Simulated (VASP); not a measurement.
# ZrCd (P4/nmm) in VASP: a series of runs

Runs on ZrCd. Level: PBEsol. Tasks: relaxation of cell and atoms.

All numbers are computed with VASP 6.6.1; they aren't measurements. Logs are shortened: lines on timing, memory, paths and dates and some standing lists are left out, and cuts for length are marked.

## 1. The cell of the first run

Symmetry: P4/nmm, No. 129, tetragonal system. Conventional cell: a = 3.103 Å, b = 3.103 Å, c = 9.073 Å, α = 90.00°, β = 90.00°, γ = 90.00°. Zr (site symmetry 4mm) has 8 Zr at 3.10 to 3.17 Å and 4 Cd at 3.19 Å within 4.1 Å. Cd (site symmetry 4mm) has 8 Cd at 3.08 to 3.10 Å and 4 Zr at 3.19 Å within 4.0 Å.

## 2. Relaxation of cell and atoms, PBEsol, target pressure -2 GPa, at which the enthalpy is minimised

INCAR

```
  PREC = Accurate
  ENCUT = 600
  EDIFF = 1E-6
  ISMEAR = -1
  SIGMA = 0.1
  LREAL = F
  LASPH = T
  NELM = 60
  ALGO = Normal
  ISIF = 3
  LWAVE = F
  LCHARG = F
  GGA = PS
  IBRION = 2
  NSW = 80
  EDIFFG = -0.05
  PSTRESS = -20.0
```

KPOINTS

```
regular mesh
0
Gamma
  7 7 3
```

POSCAR

```
ZrCd
1.0
    3.1028500000      0.0000000000      0.0000000000
    0.0000000000      3.1028500000      0.0000000000
    0.0000000000      0.0000000000      9.0733200000
Zr Cd
2 2
Direct
    0.0000000000      0.5000000000      0.8735400000
    0.5000000000      0.0000000000      0.1264600000
    0.0000000000      0.5000000000      0.3811700000
    0.5000000000      0.0000000000      0.6188300000
```

Potentials or basis: VASP PAW PBE potentials, release 64 (Zr_sv, Cd).

The run is started by

```
$ cat potpaw_PBE.64/Zr_sv/POTCAR potpaw_PBE.64/Cd/POTCAR > POTCAR
$ mpirun -np 1 vasp_std > vasp.out
```

OUTCAR:

```text
PREC = Accurate
   ENCUT = 600
   EDIFF = 1E-6
   ISMEAR = -1
   LREAL = F
   LASPH = T
   NELM = 60
   ISIF = 3
   GGA = PS
   IBRION = 2
   NSW = 80
   EDIFFG = -0.05
   PSTRESS = -20.0

 ion  position               nearest neighbor table
   1  0.000  0.500  0.874-   2 3.17   2 3.17   2 3.17   2 3.17   4 3.19   4 3.19   4 3.19   4 3.19

   2  0.500  0.000  0.126-   1 3.17   1 3.17   1 3.17   1 3.17   3 3.19   3 3.19   3 3.19   3 3.19

   3  0.000  0.500  0.381-   4 3.08   4 3.08   4 3.08   4 3.08   2 3.19   2 3.19   2 3.19   2 3.19

   4  0.500  0.000  0.619-   3 3.08   3 3.08   3 3.08   3 3.08   1 3.19   1 3.19   1 3.19   1 3.19

  LATTYP: Found a simple tetragonal cell.
 ALAT       =     3.1028500000
 C/A-ratio  =     2.9241890520

  Lattice vectors:

 A1 = (   3.1028500000,   0.0000000000,   0.0000000000)
 A2 = (   0.0000000000,   3.1028500000,   0.0000000000)
 A3 = (   0.0000000000,   0.0000000000,   9.0733200000)

Analysis of symmetry for initial positions (statically):
=====================================================================
 Subroutine PRICEL returns:
 Original cell was already a primitive cell.

 Routine SETGRP: Setting up the symmetry group for a
 simple tetragonal supercell.

 Subroutine GETGRP returns: Found 16 space group operations
 (whereof  8 operations were pure point group operations)
 out of a pool of 16 trial point group operations.

The static configuration has the point symmetry D_2d.
 The point group associated with its full space group is D_4h.

Analysis of symmetry for dynamics (positions and initial velocities):
=====================================================================
 Subroutine PRICEL returns:
 Original cell was already a primitive cell.

 Routine SETGRP: Setting up the symmetry group for a
 simple tetragonal supercell.

 Subroutine GETGRP returns: Found 16 space group operations
 (whereof  8 operations were pure point group operations)
 out of a pool of 16 trial point group operations.

The dynamic configuration has the point symmetry D_2d.
 The point group associated with its full space group is D_4h.

 Subroutine INISYM returns: Found 16 space group operations
 (whereof  8 operations are pure point group operations),
 and found     1 'primitive' translations

----------------------------------------------------------------------------------------

                                     Primitive cell

  volume of cell :      87.3550

  direct lattice vectors                    reciprocal lattice vectors
     3.102850000  0.000000000  0.000000000     0.322284351  0.000000000  0.000000000
     0.000000000  3.102850000  0.000000000     0.000000000  0.322284351  0.000000000
     0.000000000  0.000000000  9.073320000     0.000000000  0.000000000  0.110213241

  length of vectors
     3.102850000  3.102850000  9.073320000     0.322284351  0.322284351  0.110213241

  position of ions in fractional coordinates (direct lattice)
     0.000000000  0.500000000  0.873540000
     0.500000000  0.000000000  0.126460000
     0.000000000  0.500000000  0.381170000
     0.500000000  0.000000000  0.618830000

  ion indices of the primitive-cell ions
   primitive index   ion index
                 1           1
                 2           2
                 3           3
                 4           4

----------------------------------------------------------------------------------------

 KPOINTS: regular mesh

Automatic generation of k-mesh.
 Grid dimensions read from file:
 generate k-points for:    7    7    3

 Generating k-lattice:

  Cartesian coordinates                     Fractional coordinates (reciprocal lattice)
     0.046040622  0.000000000  0.000000000     0.142857143  0.000000000  0.000000000
     0.000000000  0.046040622  0.000000000     0.000000000  0.142857143  0.000000000
     0.000000000  0.000000000  0.036737747     0.000000000  0.000000000  0.333333333

  Length of vectors
     0.046040622  0.046040622  0.036737747

  Shift w.r.t. Gamma in fractional coordinates (k-lattice)
     0.000000000  0.000000000  0.000000000

 Subroutine IBZKPT returns following result:
 ===========================================

 Found     20 irreducible k-points:

 Following reciprocal coordinates:
            Coordinates               Weight
  0.000000  0.000000  0.000000      1.000000
  0.142857  0.000000  0.000000      4.000000
  0.285714  0.000000  0.000000      4.000000
  0.428571  0.000000  0.000000      4.000000
  0.142857  0.142857  0.000000      4.000000
  0.285714  0.142857  0.000000      8.000000
[... 12 lines left out ...]
  0.428571  0.285714  0.333333     16.000000
  0.428571  0.428571  0.333333      8.000000
   k-points           NKPTS =     20   k-points in BZ     NKDIM =     20   number of bands    NBANDS=     28
   number of dos      NEDOS =    301   number of ions     NIONS =      4
   total plane-waves  NPLWV =  56448
   dimension x,y,z NGX =    28 NGY =   28 NGZ =   72
   dimension x,y,z NGXF=    56 NGYF=   56 NGZF=  144
   ions per type =               2   2
   NGX,Y,Z   is equivalent  to a cutoff of  15.00, 15.00, 13.19 a.u.
   NGXF,Y,Z  is equivalent  to a cutoff of  30.00, 30.00, 26.38 a.u.
 SYSTEM =  unknown system
   PREC   = accura    normal or accurate (medium, high low for compatibility)
   ISTART =      0    job   : 0-new  1-cont  2-samecut
   ICHARG =      2    charge: 1-file 2-atom 10-const
   ISPIN  =      1    spin polarized calculation?
   LNONCOLLINEAR =      F non collinear calculations
   LSORBIT =      F    spin-orbit coupling
   LASPH  =      T    aspherical Exc in radial PAW
   ENCUT  =  600.0 eV  44.10 Ry    6.64 a.u.   6.20  6.20 18.12*2*pi/ulx,y,z
   NELM   =     60;   NELMIN=  2; NELMDL= -5     # of ELM steps
   EDIFF  = 0.1E-05   stopping-criterion for ELM
   LREAL  =      F    real-space projection
   EDIFFG = -.5E-01   stopping-criterion for IOM
   NSW    =     80    number of steps for IOM
   IBRION =      2    ionic relax: 0-MD 1-quasi-New 2-CG
   NFREE  =      1    steps in history (QN), initial steepest desc. (CG)
   ISIF   =      3    stress and relaxation
   ISYM   =      2    0-nonsym 1-usesym 2-fastsym
   POTIM  = 0.5000    time-step for ionic-motion
   TEBEG  =    0.0;   TEEND  =   0.0 temperature during run
   PSTRESS=  -20.0 pullay stress
   NELECT =      48.0000    total number of electrons
   NUPDOWN=      -1.0000    fix difference up-down
   EMIN   =  10.00;   EMAX   =-10.00  energy-range for DOS
   EFERMI =   0.00;   METHOD = LEGACY
   ISMEAR =    -1;   SIGMA  =   0.10  broadening in eV -4-tet -1-fermi 0-gaus
   EFERMI_NEDOS =   21; number of points for ismear=-14 and -15
   IALGO  =     38    algorithm
   IMIX   =      4    mixing-type and parameters
     AMIX     =   0.40;   BMIX     =  1.00
     AMIX_MAG =   1.60;   BMIX_MAG =  1.00
  volume/ion in A,a.u.               =      21.84       147.38
  Fermi-wavevector in a.u.,A,eV,Ry     =   1.340888  2.533912 24.463028  1.797982
  Thomas-Fermi vector in A             =   2.469166
   LORBIT       =      0    0 simple, 1 ext, 2 COOP (PROOUT), +10 PAW based schemes
   GGA     = PS    functional components
   LHFCALC =     F    Hartree Fock is set to
   AEXX    =    0.0000 exact exchange contribution
   IVDW    =     0    specifies the selected vdW correction
   LEPSILON=     F    determine dielectric tensor
   LRPA    =     F    only Hartree local field effects (RPA)
 conjugate gradient relaxation of ions
 non-spin polarized calculation
  energy-cutoff  :      600.00
  volume of cell :       87.36
 maximum number of plane-waves:      2932
 NGX is ok and might be reduce to    28
   NGX = 13   NGY = 13   NGZ = 37

--------------------------------------- Ionic step        1  -------------------------------------------

 number of electron      48.0000007 magnetization

 Free energy of the ion-electron system (eV)
  ---------------------------------------------------
  ext. energy  EPLUGINS =         0.00000000
  ---------------------------------------------------
  free energy    TOTEN  =       -21.17550920 eV

  energy without entropy =      -21.07250730  energy(sigma->0) =      -21.12400825

------------------------ aborting loop because EDIFF is reached ----------------------------------------

  FORCE on cell =-STRESS in cart. coord.  units (eV):
  Direction    XX          YY          ZZ          XY          YZ          ZX
  --------------------------------------------------------------------------------------
  -------------------------------------------------------------------------------------
  Total       -1.4069577     -1.4069577     -1.7887104      0.0000000      0.0000000      0.0000000
  in kB      -25.8049986    -25.8049986    -32.8067202      0.0000000      0.0000000      0.0000000
  external PRESSURE =      -8.1389058 kB  Pullay stress =     -20.0000000 kB

 VOLUME and BASIS-vectors are now :
 -----------------------------------------------------------------------------
  energy-cutoff  :      600.00
  volume of cell :       87.36
      direct lattice vectors                 reciprocal lattice vectors
     3.102850000  0.000000000  0.000000000     0.322284351  0.000000000  0.000000000
     0.000000000  3.102850000  0.000000000     0.000000000  0.322284351  0.000000000
     0.000000000  0.000000000  9.073320000     0.000000000  0.000000000  0.110213241
[... 50 lines left out ...]
  FREE ENERGIE OF THE ION-ELECTRON SYSTEM (eV)
  ---------------------------------------------------
  free  energy   TOTEN  =       -21.1951852557 eV

  energy  without entropy=      -21.0947871473  energy(sigma->0) =      -21.14498620

  enthalpy is  TOTEN    =       -22.2682164967 eV   P V=       -1.0730312410

--------------------------------------- Ionic step        3  -------------------------------------------

 number of electron      48.0000008 magnetization

 Free energy of the ion-electron system (eV)
  ---------------------------------------------------
  ext. energy  EPLUGINS =         0.00000000
  ---------------------------------------------------
  free energy    TOTEN  =       -21.19011164 eV

  energy without entropy =      -21.08883877  energy(sigma->0) =      -21.13947521

 E-fermi :   6.1150     XC(G=0): -11.4032

 val. band max:        6.1093129094   @ k =   0.4286   0.4286   0.0000
 cond. band min:       6.1193286052   @ k =   0.4286   0.1429   0.3333
 fundamental gap:      0.0100156957
 Fermi energy:         6.1150479463

 k-point     1 :       0.0000    0.0000    0.0000
  band No.  band energies     occupation
      1     -42.5408      2.00000
      2     -42.4317      2.00000
      3     -20.8614      2.00000
      4     -20.3306      2.00000
      5     -20.2736      2.00000
      6     -20.2736      2.00000
[... 20 lines left out ...]
     27       8.0367      0.00000
[... 610 lines left out ...]
 POSITION                                       TOTAL-FORCE (eV/Angst)
 -----------------------------------------------------------------------------------
      0.00000      1.54752      7.88419         0.000000      0.000000      0.011319
      1.54752      0.00000      1.13869        -0.000000     -0.000000     -0.011319
      0.00000      1.54752      3.43706        -0.000000      0.000000     -0.044536
      1.54752      0.00000      5.58583         0.000000      0.000000      0.044536
 -----------------------------------------------------------------------------------
    total drift:                                0.000000      0.000000      0.000000

  FREE ENERGIE OF THE ION-ELECTRON SYSTEM (eV)
  ---------------------------------------------------
  free  energy   TOTEN  =       -21.1901116412 eV

  energy  without entropy=      -21.0888387740  energy(sigma->0) =      -21.13947521

  enthalpy is  TOTEN    =       -22.2690461627 eV   P V=       -1.0789345214

 reached required accuracy - stopping structural energy minimisation
```

Wall time 86 s (1 thread of Intel Xeon 6975P-C (Granite Rapids), shared host); peak memory 0.26 GiB.

Results:

```yaml
Free_energy: -21.1901 eV
Relaxed_volume: 21.61 Å³/atom
Relaxed_cell: a = 3.095 Å, b = 3.095 Å, c = 9.023 Å, α = 90.00°, β = 90.00°, γ = 90.00°
Space_group_after_relaxing_to_0.1_Å: P4/nmm (No. 129)
Energy_change_on_relaxing_the_run_minimises_the_enthalpy: -3.7 meV/atom
Ionic_steps: 3
Pressure_after_relaxing: -1.9 GPa
Largest_force_after_relaxing: 0.045 eV/Å
Band_gap_on_the_k_mesh: zero (bands 24 and 25 overlap by 0.33 eV)
```

Forces on the atoms (eV/Å):
```
Zr   0.000  0.000  0.011
Zr   0.000  0.000 -0.011
Cd   0.000  0.000 -0.045
Cd   0.000  0.000  0.045
```

Stress tensor (GPa, compression positive):
```
-1.76  0.00  0.00
 0.00 -1.76  0.00
 0.00  0.00 -2.14
```

The path:
```tsv
step	energy change (eV)	largest force (eV/Å)	pressure (GPa)	volume (Å³)
1	0.0000	0.0743	-2.81	87.36
2	-0.0197	0.0310	-1.39	85.96
3	-0.0146	0.0445	-1.89	86.43
```

Final structure:
```xyz
4
Lattice="3.0950 0.0000 0.0000 0.0000 3.0950 0.0000 0.0000 0.0000 9.0229" Properties=species:S:1:pos:R:3 pbc="T T T"
Zr    0.0000    1.5475    7.8842
Zr    1.5475    0.0000    1.1387
Cd    0.0000    1.5475    3.4371
Cd    1.5475    0.0000    5.5858
```

Levels at points of the mesh, in eV from the Fermi level:
| k point | band 22 | band 23 | band 24 | band 25 | band 26 | band 27 |
| --- | --- | --- | --- | --- | --- | --- |
| (0.00, 0.00, 0.00) | -2.04 | -1.73 | -0.29 | 0.76 | 1.92 | 1.92 |

Caveat: the cell is relaxed towards a set pressure, so the run minimises the enthalpy, not the energy; the PAW data sets were made with another functional, which shifts forces and pressure a little; the relaxation stopped at a loose force limit of 0.05 eV/Å, so its end isn't a converged minimum.

## 3. Relaxation of cell and atoms, PBEsol

INCAR

```
PREC = Accurate
ENCUT = 600
EDIFF = 1E-6
ISMEAR = -1
SIGMA = 0.1
LREAL = False
LASPH = True
NELM = 60
ALGO = Normal
ISIF = 3
LWAVE = False
LCHARG = False
GGA = PS
IBRION = 2
NSW = 80
EDIFFG = -0.05
```

KPOINTS

```
Automatic mesh
0
Gamma
  7 7 3
```

POSCAR is that of step 2.

Potentials or basis: VASP PAW PBE potentials, release 64 (Zr_sv, Cd).

The run is started by

```
$ cat potpaw_PBE.64/Zr_sv/POTCAR potpaw_PBE.64/Cd/POTCAR > POTCAR
$ mpirun -np 1 vasp_std > vasp.out
```

OUTCAR:

```text
PREC = Accurate
   ENCUT = 600
   EDIFF = 1E-6
   ISMEAR = -1
   LREAL = False
   LASPH = True
   NELM = 60
   ISIF = 3
   GGA = PS
   IBRION = 2
   NSW = 80
   EDIFFG = -0.05

 ion  position               nearest neighbor table
   1  0.000  0.500  0.874-   2 3.17   2 3.17   2 3.17   2 3.17   4 3.19   4 3.19   4 3.19   4 3.19

   2  0.500  0.000  0.126-   1 3.17   1 3.17   1 3.17   1 3.17   3 3.19   3 3.19   3 3.19   3 3.19

   3  0.000  0.500  0.381-   4 3.08   4 3.08   4 3.08   4 3.08   2 3.19   2 3.19   2 3.19   2 3.19

   4  0.500  0.000  0.619-   3 3.08   3 3.08   3 3.08   3 3.08   1 3.19   1 3.19   1 3.19   1 3.19

  LATTYP: Found a simple tetragonal cell.
 ALAT       =     3.1028500000
 C/A-ratio  =     2.9241890520

  Lattice vectors:

 A1 = (   3.1028500000,   0.0000000000,   0.0000000000)
 A2 = (   0.0000000000,   3.1028500000,   0.0000000000)
 A3 = (   0.0000000000,   0.0000000000,   9.0733200000)

Analysis of symmetry for initial positions (statically):
=====================================================================
 Subroutine PRICEL returns:
 Original cell was already a primitive cell.

 Routine SETGRP: Setting up the symmetry group for a
 simple tetragonal supercell.

 Subroutine GETGRP returns: Found 16 space group operations
[... 156 lines left out ...]

--------------------------------------- Ionic step        1  -------------------------------------------

 number of electron      48.0000007 magnetization

 Free energy of the ion-electron system (eV)
  ---------------------------------------------------
  ext. energy  EPLUGINS =         0.00000000
  ---------------------------------------------------
  free energy    TOTEN  =       -21.17550920 eV

  energy without entropy =      -21.07250730  energy(sigma->0) =      -21.12400825

------------------------ aborting loop because EDIFF is reached ----------------------------------------

  FORCE on cell =-STRESS in cart. coord.  units (eV):
  Direction    XX          YY          ZZ          XY          YZ          ZX
  --------------------------------------------------------------------------------------
  -------------------------------------------------------------------------------------
  Total       -1.4069577     -1.4069577     -1.7887104      0.0000000      0.0000000      0.0000000
  in kB      -25.8049986    -25.8049986    -32.8067202      0.0000000      0.0000000      0.0000000
  external PRESSURE =     -28.1389058 kB  Pullay stress =       0.0000000 kB
[... 63 lines left out ...]
--------------------------------------- Ionic step        3  -------------------------------------------

 number of electron      48.0000004 magnetization

 Free energy of the ion-electron system (eV)
  ---------------------------------------------------
  ext. energy  EPLUGINS =         0.00000000
  ---------------------------------------------------
  free energy    TOTEN  =       -21.20098010 eV

  energy without entropy =      -21.10198809  energy(sigma->0) =      -21.15148409

 E-fermi :   6.3113     XC(G=0): -11.5103

 val. band max:        6.2582127828   @ k =   0.4286   0.0000   0.3333
 cond. band min:       6.3167437231   @ k =   0.4286   0.4286   0.0000
 fundamental gap:      0.0585309403
 Fermi energy:         6.3113100057

 k-point     1 :       0.0000    0.0000    0.0000
  band No.  band energies     occupation
      1     -42.2929      2.00000
      2     -42.1740      2.00000
      3     -20.6374      2.00000
      4     -20.0705      2.00000
      5     -20.0097      2.00000
      6     -20.0097      2.00000
[... 640 lines left out ...]
  FREE ENERGIE OF THE ION-ELECTRON SYSTEM (eV)
  ---------------------------------------------------
  free  energy   TOTEN  =       -21.2009800966 eV

  energy  without entropy=      -21.1019880854  energy(sigma->0) =      -21.15148409

 reached required accuracy - stopping structural energy minimisation
```

It took 89 s on 1 thread of Intel Xeon 6975P-C (Granite Rapids), shared host; peak memory 0.26 GiB.

What came out:

```yaml
Free_energy: -21.2010 eV
Relaxed_volume: 21.15 Å³/atom
Relaxed_cell: a = 3.073 Å, b = 3.073 Å, c = 8.961 Å, α = 90.00°, β = 90.00°, γ = 90.00°
Space_group_after_relaxing_to_0.1_Å: P4/nmm (No. 129)
Energy_gained_by_relaxing: 6.4 meV/atom
Ionic_steps: 3
Pressure_after_relaxing: 0.0 GPa
Largest_force_after_relaxing: 0.042 eV/Å
Band_gap_on_the_k_mesh: zero (bands 24 and 25 overlap by 0.35 eV)
```

Forces on the atoms (eV/Å):
```
Zr   0.000  0.000 -0.042
Zr   0.000  0.000  0.042
Cd   0.000  0.000 -0.021
Cd   0.000  0.000  0.021
```

The path:
```csv
step,energy change (eV),largest force (eV/Å),pressure (GPa),volume (Å³)
1,0.0000,0.0743,-2.81,87.36
2,-0.0105,0.1337,2.39,82.59
3,-0.0255,0.0415,-0.02,84.61
```

Final structure:
```
CELL_PARAMETERS angstrom
3.07274 0.00000 0.00000
0.00000 3.07274 0.00000
0.00000 0.00000 8.96138
ATOMIC_POSITIONS crystal
Zr 0.00000 0.50000 0.87376
Zr 0.50000 0.00000 0.12624
Cd 0.00000 0.50000 0.38096
Cd 0.50000 0.00000 0.61904
```

Levels at points of the mesh, in eV from the Fermi level:
| k point | band 20 | band 21 | band 22 | band 23 | band 24 | band 25 | band 26 | band 27 | band 28 |
| --- | --- | --- | --- | --- | --- | --- | --- | --- | --- |
| (0.00, 0.00, 0.00) | -5.28 | -4.34 | -2.09 | -1.78 | -0.31 | 0.79 | 1.96 | 1.96 | 1.98 |

Caveat: the PAW data sets were made with another functional, which shifts forces and pressure a little; the relaxation stopped at a loose force limit of 0.05 eV/Å, so its end isn't a converged minimum.

[end of part 1 of 2]
